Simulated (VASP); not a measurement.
# TiS2: relaxed cell and zone-centre modes, part 2 of 2

What lattice and vibrations does TiS2 have at one level of theory? The starting structure is a measured crystal structure from the Crystallography Open Database. All runs use PBEsol.

VASP 6.6.1.

So far. Step 2 (Relaxation): The relaxed cell holds 18.222 Å³ an atom, with a = 3.348 Å (-1.9 % against the database cell) and c = 5.632 Å (-1.1 % against the database cell). Pressures at 0.985 and 1.015 times this volume, from two more relaxations that aren't shown, give a bulk modulus of 25.5 GPa. Step 3 (Modes of the relaxed cell): The zone-centre modes at 18.222 Å³ an atom are A2u 377.7, A1g 334.4, Eg 242.6, Eu 183.4 cm⁻¹.

The database entry behind the starting cell is an old determination (1949), so it need not match the best structure at ambient conditions.

## Step 4: Modes at 0.97 of that volume (continued)

Level of this step: PBEsol, no spin polarisation; plane waves and PAW (Ti_sv, S) (VASP).

OUTCAR, selected parts (step 4):

```text
  Total        0.3615985      0.3615985      0.3234255      0.0000000      0.0000000      0.0000000
  in kB       10.9259196     10.9259196      9.7724990      0.0000000      0.0000000      0.0000000
  external PRESSURE =      10.5414461 kB  Pullay stress =       0.0000000 kB

 POSITION                                       TOTAL-FORCE (eV/Angst)
 -----------------------------------------------------------------------------------
      0.00000      0.00000      0.00000         0.000000      0.000000      0.000000
      1.66630      0.96204      4.08292         0.000000     -0.000000      0.008519
     -0.00000      1.92408      1.43000        -0.000000      0.000000     -0.008519
 -----------------------------------------------------------------------------------
    total drift:                                0.000000      0.000000     -0.000000

[... 1 part as in an earlier step ...]

[... 1 further part left out ...]
```

The zone-centre modes at 17.675 Å³ an atom are A2u 387.2, A1g 340.9, Eg 244.8, Eu 191.3 cm⁻¹.

## Step 5: Modes at 1.03 of that volume

Shape and positions were first relaxed at this volume, in a run that isn't shown.

Contents of INCAR:

```
SYSTEM = TiS2
PREC = Accurate
ENCUT = 500
EDIFF = 1E-08
NELM = 100
ISMEAR = 0
SIGMA = 0.05
LREAL = .FALSE.
ALGO = Normal
GGA = PS
NBANDS = 18
LASPH = .TRUE.
LORBIT = 11
LWAVE = .FALSE.
LCHARG = .FALSE.
KPAR = 4
IBRION = 8
ISIF = 2
```

Contents of POSCAR:

```
TiS2
1.0
    3.3558832813      0.0000000000      0.0000000000
   -1.6779416406      2.9062801738      0.0000000000
    0.0000000000      0.0000000000      5.7729833852
Ti S
1 2
Direct
    0.0000000000      0.0000000000      0.0000000000
    0.6666666667      0.3333333333      0.7530448107
    0.3333333333      0.6666666667      0.2469551893
```

Contents of KPOINTS:

```
Automatic mesh
0
Gamma
14 14 8
0 0 0
```

The projector-augmented-wave data sets are Ti_sv and S (PBE family, release 64).

Command:

```console
mpirun -np 4 vasp_std
```

What it wrote:

```text
[... set-up lines as in an earlier step ...]
 entering main loop
       N       E                     dE             d eps       ncg     rms          rms(c)
DAV:   1     0.205513075395E+03    0.20551E+03   -0.11495E+04  6048   0.131E+03
DAV:   2    -0.352001649268E+01   -0.20903E+03   -0.20330E+03  6416   0.345E+02
DAV:   3    -0.239166159089E+02   -0.20397E+02   -0.19852E+02  8794   0.102E+02
DAV:   4    -0.246850036187E+02   -0.76839E+00   -0.76695E+00  7994   0.187E+01
[...]
DAV:  17    -0.211360675528E+02    0.38820E-07   -0.13572E-07  7430   0.214E-03    0.102E-03
DAV:  18    -0.211360675269E+02    0.25810E-07   -0.72063E-09  3928   0.784E-04    0.390E-04
DAV:  19    -0.211360675328E+02   -0.58967E-08   -0.22043E-09  3742   0.383E-04
   1 F= -.21136068E+02 E0= -.21135905E+02  d E =-.325099E-03
 Linear response reoptimize wavefunctions to high precision
DAV:   1    -0.211360675370E+02   -0.41882E-08   -0.19924E-09  5214   0.261E-04
DAV:   2    -0.211360675370E+02   -0.14552E-10   -0.98113E-11  3634   0.104E-04
 Linear response DOF=           4
 Linear response progress:
[...]
RMM:  17    -0.993881122852E-01   -0.27349E-08   -0.18572E-07 75992   0.127E-04    0.465E-07
RMM:  18    -0.993881130202E-01   -0.73493E-09    0.10308E-07 72430   0.119E-04    0.351E-07
RMM:  19    -0.993881130635E-01   -0.43309E-10   -0.97684E-08 69100   0.116E-04    0.499E-07
 first order change of Fermi-energy   0.62407E-04
 force on displaced ion       2 direction 1 :  -4.185  -0.001  -0.001
 Linear response progress:
  Degree of freedom:   4/  4
       N       E                     dE             d eps       ncg     rms          rms(c)
RMM:   1    -0.145918810487E+00   -0.14592E+00   -0.16770E-01 14886   0.207E+00
RMM:   2    -0.126863089634E+00    0.19056E-01   -0.94037E-03 12074   0.601E-01    0.176E-01
RMM:   3    -0.127267956907E+00   -0.40487E-03   -0.12722E-03 11470   0.254E-01    0.130E-01
RMM:   4    -0.127326801039E+00   -0.58844E-04   -0.64130E-04 12274   0.188E-01    0.656E-02
[...]
RMM:  19    -0.127616202631E+00    0.70496E-08   -0.35602E-07 15349   0.141E-04    0.199E-06
RMM:  20    -0.127616202222E+00    0.40908E-09   -0.74874E-07 14909   0.137E-04    0.590E-07
RMM:  21    -0.127616205331E+00   -0.31091E-08    0.68663E-08 14307   0.135E-04    0.912E-07
 first order change of Fermi-energy   0.39972E+00
 force on displaced ion       2 direction 3 :   0.000   0.000  -9.907
 Linear response finished
```

The job ended after 16 min (4 MPI ranks of AMD EPYC 7R43, shared host; peak memory 5.5 GiB).

Parts of OUTCAR (step 5):

```text
  Total       -0.1511492     -0.1511492     -0.2073725     -0.0000000      0.0000000     -0.0000000
  in kB       -4.3010231     -4.3010231     -5.9008832     -0.0000000      0.0000000     -0.0000000
  external PRESSURE =      -4.8343098 kB  Pullay stress =       0.0000000 kB

 POSITION                                       TOTAL-FORCE (eV/Angst)
 -----------------------------------------------------------------------------------
      0.00000      0.00000      0.00000         0.000000      0.000000      0.000000
      1.67794      0.96876      4.34732         0.000000      0.000000      0.007655
     -0.00000      1.93752      1.42567        -0.000000     -0.000000     -0.007655
 -----------------------------------------------------------------------------------
    total drift:                                0.000000      0.000000      0.000000

[... 1 part as in an earlier step ...]

[... 1 further part left out ...]
```

The zone-centre modes at 18.768 Å³ an atom are A2u 369.4, A1g 331.2, Eg 240.9, Eu 173.8 cm⁻¹.

## Step 6: The runs compared

```csv
run,volume (Å³/atom),A2u,A1g,Eg,Eu,core minutes
relaxation,18.222,-,-,-,-,1.8
modes of the relaxed cell,18.222,377.7,334.4,242.6,183.4,79.6
modes at 0.97 of that volume,17.675,387.2,340.9,244.8,191.3,88.3
modes at 1.03 of that volume,18.768,369.4,331.2,240.9,173.8,63.7
```

Modes are in cm⁻¹, degenerate ones as one, matched by symmetry and order. A number in brackets counts the listed modes of one symmetry from the lowest. The symmetry labels come from an automatic analysis and can be wrong where levels nearly coincide. Core minutes are wall time times ranks of the run shown, on a shared host.

## Step 7: Outcome

- relaxed volume: 18.22 Å³/atom
- bulk modulus from two volumes: 25.5 GPa
- mode A2u: 377.7 cm⁻¹
- mode A1g: 334.4 cm⁻¹
- mode Eg: 242.6 cm⁻¹
- mode Eu: 183.4 cm⁻¹
- Grüneisen parameter of A2u: 0.78
- Grüneisen parameter of A1g: 0.48
- Grüneisen parameter of Eg: 0.26
- Grüneisen parameter of Eu: 1.59

What this shows: At the PBEsol level TiS2 relaxes to 18.22 Å³ an atom. The mode Grüneisen parameters, from the cells at 0.97 and 1.03 of the volume, run from 0.26 (Eg) to 1.59 (Eu). At a gap this small, or none, the modes can hang strongly on the k mesh, which isn't tested here. The bonds form layers, and no dispersion term is on, so the spacing, the stiffness across it and any mode in which layers move against each other are unreliable. The frequencies are harmonic; if the crystal really has a gap, the splitting of its polar modes by their long-range field is missing too. All values are for a static lattice. Further runs on this material are not shown.

[Lines on the potential files, build, host, timing and source positions are cut from VASP's logs without a mark.]

[Logs are printed without paths, hosts, clocks, repeated set-up lines and the standing remarks that a program may print on its own settings, such as how far it seeks lower states.]

[Hosts, paths, dates, database ids (printed as entryN), source tags and the programs' standing remarks are cut or masked in the printed files.]
